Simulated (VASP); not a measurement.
A run of VASP 6.6.1 is set up as follows.

The input INCAR:

```
PREC     = Accurate       # precision mode
ENCUT    = 520            # plane-wave cutoff, eV
EDIFF    = 1E-7           # SCF threshold, eV
ISMEAR   = -1             # smearing method
SIGMA    = 0.05           # smearing width, eV
LREAL    = F              # projectors in reciprocal space
LASPH    = T              # aspherical terms in the spheres
NELM     = 60             # most SCF steps
ALGO     = Normal         # electronic algorithm
ISIF     = 2              # what is computed and relaxed
LWAVE    = F              # write WAVECAR
LCHARG   = T              # write CHGCAR
GGA      = PS             # functional
LELF     = T              # ELF
LVHAR    = T            
NBANDS   = 18             # bands
```

The input KPOINTS:

```
regular mesh
0
Gamma
  10 10 10
```

File POSCAR:

```
LaAg
1.0
    3.6302400861      0.0000000000      0.0000000000
    0.0000000000      3.6302400861      0.0000000000
    0.0000000000      0.0000000000      3.6302400861
La Ag
1 1
Direct
    0.5000000000      0.5000000000      0.5000000000
    0.0000000000      0.0000000000      0.0000000000
```

Potentials or basis: VASP PAW PBE potentials, release 64 (La, Ag).

Command:

```sh
$ cat potpaw_PBE.64/La/POTCAR potpaw_PBE.64/Ag/POTCAR > POTCAR
$ mpirun -np 1 vasp_std > vasp.out
```

**Question.** Predict the pressure.

**Answer.** 6.9 GPa.

**Question.** Predict the band gap on the k mesh.

**Answer.** Zero (band 11 reaches 10.54 eV, above the bottom of band 12 at 7.43 eV).

Caveat: the PAW data sets were made with another functional, which shifts forces and pressure a little; spin-orbit coupling is left out, which moves the levels of the heavy elements.

The PBEsol single point behind this (2 atoms in its input) took 36 s on one MPI rank of AMD EPYC 7R13 (Zen 3). The host was shared with other jobs.
